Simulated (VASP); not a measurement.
Runs of VASP 6.6.1 on KCaCl3. All rows change the cell; the cell of one of them follows. Symmetry: P4/mmm, No. 123, tetragonal system. Conventional cell: a = 5.528 Å, b = 5.528 Å, c = 5.394 Å, α = 90.00°, β = 90.00°, γ = 90.00°. K (site symmetry 4/mmm) has 12 Cl at 3.86 to 3.91 Å as nearest neighbours. Ca (site symmetry 4/mmm) has 6 Cl at 2.70 to 2.76 Å as nearest neighbours. Around Cl (site symmetry mmm) lie 2 Ca at 2.76 Å. Cl (site symmetry 4/mmm) has 2 Ca at 2.70 Å as nearest neighbours. The cell comes from a database or a generator and needn't be the stable form of this composition.

```csv
cell,gap on the mesh (eV),pressure (GPa)
"strain +0.025 along x and y, +0.000 along z, atoms carried along",4.65,(b)
"strain -0.050 along x and y, +0.000 along z, atoms carried along",(a),3.5
"strain +0.025 along x and y, -0.025 along z, atoms carried along",4.69,-0.3
"strain +0.050 along x and y, -0.025 along z, atoms carried along",4.57,(c)
```

Alike in all rows: task single point; level PBE; potentials or basis VASP PAW PBE potentials, release 64 (K_sv, Ca_sv, Cl); no spin polarisation; k mesh 4 × 4 × 4; cutoff (eV) 520; smearing gaussian 0.05 eV.

Task: Estimate the missing entries.

Result: (a) 4.93; (b) -1.0; (c) -1.2.

A k mesh can miss the band edges.

Timing: 4 timed runs behind this (PBE single point; inputs of 5 atoms) needed 64 s to 2.5 min of wall time each, on one MPI rank of Intel Xeon Platinum 8488C (Sapphire Rapids). Launch command: `mpirun -np 1 vasp_std > vasp.out`. The hosts were shared, so the times are rough.
